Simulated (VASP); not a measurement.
# Ti3In (Fm-3m) in VASP: a series of runs

Runs on Ti3In. Level: r2SCAN. Tasks: single point, relaxation of cell and atoms.

Everything below comes from runs of VASP 6.6.1. Logs are shortened: lines on timing, memory, paths and dates and some standing lists are left out, and cuts for length are marked.

**1. The cell of the first run**

The structure is cubic, space group Fm-3m (No. 225). Conventional cell: a = 6.601 Å, b = 6.601 Å, c = 6.601 Å, α = 90.00°, β = 90.00°, γ = 90.00°. Within 3.8 Å of Ti (site symmetry -43m) lie 4 In at 2.86 Å and 10 Ti at 2.86 to 3.30 Å. Within 3.8 Å of Ti (site symmetry m-3m) lie 8 Ti at 2.86 Å and 6 In at 3.30 Å. Within 3.8 Å of In (site symmetry m-3m) lie 14 Ti at 2.86 to 3.30 Å.

**2. Single point, r2SCAN**

Contents of POSCAR:

```
Ti3In
1.0
    0.0000000000      3.3002850678      3.3002850678
    3.3002850678      0.0000000000      3.3002850678
    3.3002850678      3.3002850678      0.0000000000
Ti In
3 1
Direct
    0.7500000000      0.7500000000      0.7500000000
    0.2500000000      0.2500000000      0.2500000000
    0.0000000000      0.0000000000      0.0000000000
    0.5000000000      0.5000000000      0.5000000000
```

Contents of INCAR.step1:

```
  PREC = Accurate
  ENCUT = 550
  ISMEAR = -1
  SIGMA = 0.1
  LREAL = F
  LASPH = T
  NELM = 120
  NBANDS = 32
  GGA = PE
  ALGO = Normal
  EDIFF = 1E-5
  LWAVE = T
  LCHARG = F
  GGA_COMPAT = F
```

Contents of INCAR.step2:

```
  PREC = Accurate
  ENCUT = 550
  EDIFF = 1E-6
  ISMEAR = -1
  SIGMA = 0.1
  LREAL = F
  LASPH = T
  NELM = 120
  ALGO = Normal
  ISIF = 2
  LWAVE = F
  LCHARG = F
  METAGGA = R2SCAN
  LMIXTAU = T
  NBANDS = 32
  ISTART = 1
  GGA_COMPAT = F
```

Contents of KPOINTS:

```
regular mesh
0
Gamma
  5 5 5
```

Potentials or basis: VASP PAW PBE potentials, release 64 (Ti_sv, In_d).

Launch:

```console
cat potpaw_PBE.64/Ti_sv/POTCAR potpaw_PBE.64/In_d/POTCAR > POTCAR
cp INCAR.step1 INCAR
mpirun -np 1 vasp_std > vasp.out
cp INCAR.step2 INCAR
mpirun -np 1 vasp_std > vasp.out
```

OUTCAR:

```text
PREC = Accurate
   ENCUT = 550
   EDIFF = 1E-6
   ISMEAR = -1
   LREAL = F
   LASPH = T
   NELM = 120
   ISIF = 2
   METAGGA = R2SCAN
   ISTART = 1

 ion  position               nearest neighbor table
   1  0.750  0.750  0.750-   4 2.86   4 2.86   4 2.86   3 2.86   4 2.86   3 2.86   3 2.86   3 2.86

   2  0.250  0.250  0.250-   3 2.86   3 2.86   3 2.86   3 2.86   4 2.86   4 2.86   4 2.86   4 2.86

   3  0.000  0.000  0.000-   1 2.86   1 2.86   1 2.86   1 2.86   2 2.86   2 2.86   2 2.86   2 2.86
                             4 3.30   4 3.30   4 3.30   4 3.30   4 3.30   4 3.30
   4  0.500  0.500  0.500-   2 2.86   2 2.86   2 2.86   1 2.86   2 2.86   1 2.86   1 2.86   1 2.86
                             3 3.30   3 3.30   3 3.30   3 3.30   3 3.30   3 3.30

  LATTYP: Found a face centered cubic cell.
 ALAT       =     6.6005701356

  Lattice vectors:

 A1 = (   0.0000000000,   3.3002850678,   3.3002850678)
 A2 = (   3.3002850678,   0.0000000000,   3.3002850678)
 A3 = (   3.3002850678,   3.3002850678,   0.0000000000)

Analysis of symmetry for initial positions (statically):
=====================================================================
 Subroutine PRICEL returns:
 Original cell was already a primitive cell.

 Routine SETGRP: Setting up the symmetry group for a
 face centered cubic supercell.

 Subroutine GETGRP returns: Found 48 space group operations
 (whereof 48 operations were pure point group operations)
 out of a pool of 48 trial point group operations.

The static configuration has the point symmetry O_h .

Analysis of symmetry for dynamics (positions and initial velocities):
=====================================================================
 Subroutine PRICEL returns:
 Original cell was already a primitive cell.

 Routine SETGRP: Setting up the symmetry group for a
 face centered cubic supercell.

 Subroutine GETGRP returns: Found 48 space group operations
 (whereof 48 operations were pure point group operations)
 out of a pool of 48 trial point group operations.

The dynamic configuration has the point symmetry O_h .

 Subroutine INISYM returns: Found 48 space group operations
 (whereof 48 operations are pure point group operations),
 and found     1 'primitive' translations

----------------------------------------------------------------------------------------

                                     Primitive cell

  volume of cell :      71.8926

  direct lattice vectors                    reciprocal lattice vectors
     0.000000000  3.300285068  3.300285068    -0.151502064  0.151502064  0.151502064
     3.300285068  0.000000000  3.300285068     0.151502064 -0.151502064  0.151502064
     3.300285068  3.300285068  0.000000000     0.151502064  0.151502064 -0.151502064

  length of vectors
     4.667307903  4.667307903  4.667307903     0.262409273  0.262409273  0.262409273

  position of ions in fractional coordinates (direct lattice)
     0.750000000  0.750000000  0.750000000
     0.250000000  0.250000000  0.250000000
     0.000000000  0.000000000  0.000000000
     0.500000000  0.500000000  0.500000000

  ion indices of the primitive-cell ions
   primitive index   ion index
                 1           1
                 2           2
                 3           3
                 4           4

----------------------------------------------------------------------------------------

 KPOINTS: regular mesh

Automatic generation of k-mesh.
 Grid dimensions read from file:
 generate k-points for:    5    5    5

 Generating k-lattice:

  Cartesian coordinates                     Fractional coordinates (reciprocal lattice)
    -0.030300413  0.030300413  0.030300413     0.200000000  0.000000000  0.000000000
     0.030300413 -0.030300413  0.030300413     0.000000000  0.200000000  0.000000000
     0.030300413  0.030300413 -0.030300413     0.000000000  0.000000000  0.200000000

  Length of vectors
     0.052481855  0.052481855  0.052481855

  Shift w.r.t. Gamma in fractional coordinates (k-lattice)
     0.000000000  0.000000000  0.000000000

 Subroutine IBZKPT returns following result:
 ===========================================

 Found     10 irreducible k-points:

 Following reciprocal coordinates:
            Coordinates               Weight
  0.000000  0.000000  0.000000      1.000000
  0.200000  0.000000  0.000000      8.000000
  0.400000  0.000000  0.000000      8.000000
  0.200000  0.200000  0.000000      6.000000
  0.400000  0.200000  0.000000     24.000000
 -0.400000  0.200000  0.000000     24.000000
 -0.200000  0.200000  0.000000     12.000000
  0.400000  0.400000  0.000000      6.000000
 -0.400000  0.400000  0.000000     12.000000
 -0.400000  0.400000  0.200000     24.000000
   k-points           NKPTS =     10   k-points in BZ     NKDIM =     10   number of bands    NBANDS=     32
   number of dos      NEDOS =    301   number of ions     NIONS =      4
   total plane-waves  NPLWV =  46656
   dimension x,y,z NGX =    36 NGY =   36 NGZ =   36
   dimension x,y,z NGXF=    72 NGYF=   72 NGZF=   72
   ions per type =               3   1
   NGX,Y,Z   is equivalent  to a cutoff of  12.82, 12.82, 12.82 a.u.
   NGXF,Y,Z  is equivalent  to a cutoff of  25.65, 25.65, 25.65 a.u.
 SYSTEM =  unknown system
   PREC   = accura    normal or accurate (medium, high low for compatibility)
   ISTART =      1    job   : 0-new  1-cont  2-samecut
   ICHARG =      0    charge: 1-file 2-atom 10-const
   ISPIN  =      1    spin polarized calculation?
   LNONCOLLINEAR =      F non collinear calculations
   LSORBIT =      F    spin-orbit coupling
   LASPH  =      T    aspherical Exc in radial PAW
   ENCUT  =  550.0 eV  40.42 Ry    6.36 a.u.   8.92  8.92  8.92*2*pi/ulx,y,z
   NELM   =    120;   NELMIN=  2; NELMDL=  0     # of ELM steps
   EDIFF  = 0.1E-05   stopping-criterion for ELM
   LREAL  =      F    real-space projection
   EDIFFG = 0.1E-04   stopping-criterion for IOM
   NSW    =      0    number of steps for IOM
   IBRION =     -1    ionic relax: 0-MD 1-quasi-New 2-CG
   NFREE  =      0    steps in history (QN), initial steepest desc. (CG)
   ISIF   =      2    stress and relaxation
   ISYM   =      2    0-nonsym 1-usesym 2-fastsym
   POTIM  = 0.5000    time-step for ionic-motion
   TEBEG  =    0.0;   TEEND  =   0.0 temperature during run
   PSTRESS=    0.0 pullay stress
   NELECT =      49.0000    total number of electrons
   NUPDOWN=      -1.0000    fix difference up-down
   EMIN   =  10.00;   EMAX   =-10.00  energy-range for DOS
   EFERMI =   0.00;   METHOD = LEGACY
   ISMEAR =    -1;   SIGMA  =   0.10  broadening in eV -4-tet -1-fermi 0-gaus
   EFERMI_NEDOS =   21; number of points for ismear=-14 and -15
   IALGO  =     38    algorithm
   IMIX   =      4    mixing-type and parameters
     AMIX     =   0.40;   BMIX     =  1.00
     AMIX_MAG =   1.60;   BMIX_MAG =  1.00
  volume/ion in A,a.u.               =      17.97       121.29
  Fermi-wavevector in a.u.,A,eV,Ry     =   1.440717  2.722561 28.241151  2.075666
  Thomas-Fermi vector in A             =   2.559430
   LORBIT       =      0    0 simple, 1 ext, 2 COOP (PROOUT), +10 PAW based schemes
   METAGGA = R2SCAN    functional components
   LHFCALC =     F    Hartree Fock is set to
   AEXX    =    0.0000 exact exchange contribution
   IVDW    =     0    specifies the selected vdW correction
   LEPSILON=     F    determine dielectric tensor
   LRPA    =     F    only Hartree local field effects (RPA)
 non-spin polarized calculation
  energy-cutoff  :      550.00
  volume of cell :       71.89
 maximum number of plane-waves:      2115
   NGX = 17   NGY = 17   NGZ = 17

 number of electron      48.9999993 magnetization

 Free energy of the ion-electron system (eV)
  ---------------------------------------------------
  ext. energy  EPLUGINS =         0.00000000
  ---------------------------------------------------
  free energy    TOTEN  =       -61.74797709 eV

  energy without entropy =      -61.52058626  energy(sigma->0) =      -61.63428167

 E-fermi :   8.8287     XC(G=0): -12.5019

 val. band max:        8.7923709495   @ k =   0.4000   0.0000   0.0000
 cond. band min:       8.8395974095   @ k =   0.0000   0.0000   0.0000
 fundamental gap:      0.0472264600
 Fermi energy:         8.8286756327

 k-point     1 :       0.0000    0.0000    0.0000
  band No.  band energies     occupation
      1     -50.2714      2.00000
      2     -50.2281      2.00000
      3     -49.9058      2.00000
      4     -25.5180      2.00000
      5     -25.5180      2.00000
      6     -25.5180      2.00000
[... 24 lines left out ...]
     31      11.7706      0.00000
     32      11.7972      0.00000

 k-point     2 :       0.2000    0.0000    0.0000
  band No.  band energies     occupation
      1     -50.2650      2.00000
      2     -50.2308      2.00000
      3     -49.9096      2.00000
      4     -25.5541      2.00000
      5     -25.5378      2.00000
      6     -25.5378      2.00000
[... 24 lines left out ...]
     31      11.7044      0.00000
     32      11.8223      0.00000

 k-point     3 :       0.4000    0.0000    0.0000
  band No.  band energies     occupation
      1     -50.2512      2.00000
      2     -50.2383      2.00000
      3     -49.9160      2.00000
      4     -25.5575      2.00000
      5     -25.5574      2.00000
      6     -25.5441      2.00000
[... 24 lines left out ...]
     31      11.5328      0.00000
     32      11.7070      0.00000

 k-point     4 :       0.2000    0.2000    0.0000
  band No.  band energies     occupation
      1     -50.2631      2.00000
      2     -50.2313      2.00000
      3     -49.9109      2.00000
      4     -25.5761      2.00000
      5     -25.5761      2.00000
      6     -25.5092      2.00000
[... 164 lines left out ...]
     31      11.5012      0.00000
     32      11.6145      0.00000

 k-point     9 :      -0.4000    0.4000    0.0000
  band No.  band energies     occupation
      1     -50.2450      2.00000
      2     -50.2394      2.00000
      3     -49.9211      2.00000
      4     -25.6211      2.00000
      5     -25.6204      2.00000
      6     -25.5353      2.00000
[... 24 lines left out ...]
     31      11.2351      0.00000
     32      11.6386      0.00000

 k-point    10 :      -0.4000    0.4000    0.2000
  band No.  band energies     occupation
      1     -50.2455      2.00000
      2     -50.2398      2.00000
      3     -49.9202      2.00000
      4     -25.6300      2.00000
      5     -25.5657      2.00000
      6     -25.5430      2.00000
[... 24 lines left out ...]
     31      11.5157      0.00000
     32      11.5795      0.00000

------------------------ aborting loop because EDIFF is reached ----------------------------------------

  FORCE on cell =-STRESS in cart. coord.  units (eV):
  Direction    XX          YY          ZZ          XY          YZ          ZX
  --------------------------------------------------------------------------------------
  -------------------------------------------------------------------------------------
  Total        0.1709506      0.1709506      0.1709506      0.0000000      0.0000000     -0.0000000
  in kB        3.8097538      3.8097538      3.8097538      0.0000000      0.0000000     -0.0000000
  external PRESSURE =       3.8097538 kB  Pullay stress =       0.0000000 kB

 VOLUME and BASIS-vectors are now :
 -----------------------------------------------------------------------------
  energy-cutoff  :      550.00
  volume of cell :       71.89
      direct lattice vectors                 reciprocal lattice vectors
     0.000000000  3.300285068  3.300285068    -0.151502064  0.151502064  0.151502064
     3.300285068  0.000000000  3.300285068     0.151502064 -0.151502064  0.151502064
     3.300285068  3.300285068  0.000000000     0.151502064  0.151502064 -0.151502064

 POSITION                                       TOTAL-FORCE (eV/Angst)
 -----------------------------------------------------------------------------------
      4.95043      4.95043      4.95043        -0.000000      0.000000      0.000000
      1.65014      1.65014      1.65014         0.000000      0.000000      0.000000
      0.00000      0.00000      0.00000        -0.000000     -0.000000     -0.000000
      3.30029      3.30029      3.30029        -0.000000     -0.000000     -0.000000
 -----------------------------------------------------------------------------------
    total drift:                                0.000000      0.000000      0.000000

  FREE ENERGIE OF THE ION-ELECTRON SYSTEM (eV)
  ---------------------------------------------------
  free  energy   TOTEN  =       -61.7479770866 eV

  energy  without entropy=      -61.5205862616  energy(sigma->0) =      -61.63428167
```

Run time: 87 s. Hardware: 1 thread of Intel Xeon 6975P-C (Granite Rapids), shared host; peak memory 0.22 GiB.

Results:

```yaml
Free_energy: -61.7480 eV
Pressure: 0.4 GPa
Band_gap_on_the_k_mesh: zero (an odd number of electrons rules out a gap without spin polarisation)
```

Caveat: the PAW data sets were made with another functional, which shifts forces and pressure a little; spin-orbit coupling is left out, which moves the levels of the heavy elements.

**3. Relaxation of cell and atoms, r2SCAN**

This run uses another cell than the first one, of 18.31 Å³/atom.

Contents of POSCAR:

```
Ti3In
1.0
    0.0000000000      3.3210580000      3.3210580000
    3.3210580000      0.0000000000      3.3210580000
    3.3210580000      3.3210580000      0.0000000000
Ti In
3 1
Direct
    0.7500000000      0.7500000000      0.7500000000
    0.2500000000      0.2500000000      0.2500000000
    0.0000000000      0.0000000000      0.0000000000
    0.5000000000      0.5000000000      0.5000000000
```

Contents of INCAR.step1:

```
PREC = Accurate
ENCUT = 550
ISMEAR = -1
SIGMA = 0.1
LREAL = F
LASPH = T
NELM = 120
GGA = PE
ALGO = Normal
EDIFF = 1E-5
LWAVE = T
LCHARG = F
GGA_COMPAT = F
IBRION = 2
ISIF = 3
EDIFFG = -0.005
NELMIN = 4
NSW = 100
```

Contents of INCAR.step2:

```
PREC = Accurate
ENCUT = 550
EDIFF = 1E-7
ISMEAR = -1
SIGMA = 0.1
LREAL = F
LASPH = T
NELM = 120
ALGO = Normal
ISIF = 3
LWAVE = F
LCHARG = F
METAGGA = R2SCAN
LMIXTAU = T
IBRION = 2
NSW = 80
EDIFFG = -0.03
ISTART = 1
GGA_COMPAT = F
NELMIN = 4
```

Contents of KPOINTS:

```
Automatic mesh
0
Gamma
  5 5 5
```

Potentials or basis: VASP PAW PBE potentials, release 64 (Ti_sv, In_d).

Launch:

```console
cat potpaw_PBE.64/Ti_sv/POTCAR potpaw_PBE.64/In_d/POTCAR > POTCAR
cp INCAR.step1 INCAR
mpirun -np 1 vasp_std > vasp.out
cp INCAR.step2 INCAR
mpirun -np 1 vasp_std > vasp.out
```

Run time: 4.5 min. Hardware: 1 thread of Intel Xeon 6975P-C (Granite Rapids), shared host; peak memory 0.23 GiB.

It converged, with:

```
Free energy                           : -61.7487 eV
Relaxed volume                        : 18.04 Å³/atom
Relaxed cell                          : a = 4.673 Å, b = 4.673 Å, c = 4.673 Å, α = 60.00°, β = 60.00°, γ = 60.00°
Space group after relaxing (to 0.1 Å) : Fm-3m (No. 225)
Energy gained by relaxing             : 1.5 meV/atom
Ionic steps                           : 3
Pressure after relaxing               : 0.0 GPa
Band gap on the k mesh                : zero (an odd number of electrons rules out a gap without spin polarisation)
```

Step by step:
```
step  energy change (eV)  largest force (eV/Å)  pressure (GPa)  volume (Å³)
   1              0.0000                0.0000           -1.68        73.26
   2             -0.0018                0.0000            1.46        71.24
   3             -0.0059                0.0000            0.00        72.15
```

Final structure:
```yaml
crystal:
  lattice:
    - [0.00000, 3.30424, 3.30424]
    - [3.30424, 0.00000, 3.30424]
    - [3.30424, 3.30424, 0.00000]
  atoms:
    - { symbol: Ti, position: [0.75000, 0.75000, 0.75000] }
    - { symbol: Ti, position: [0.25000, 0.25000, 0.25000] }
    - { symbol: Ti, position: [0.00000, 0.00000, 0.00000] }
    - { symbol: In, position: [0.50000, 0.50000, 0.50000] }
```

Levels at points of the mesh, in eV from the Fermi level:
```tsv
k point	band 20	band 21	band 22	band 23	band 24	band 25	band 26	band 27	band 28	band 29
(0.00, 0.00, 0.00)	-1.78	-1.78	-1.34	-1.34	0.01	0.01	0.01	2.50	2.50	2.50
```

Caveat: the PAW data sets were made with another functional, which shifts forces and pressure a little; spin-orbit coupling is left out, which moves the levels of the heavy elements.

The gap in the log of VASP goes by the Fermi energy; the results here count the filled bands.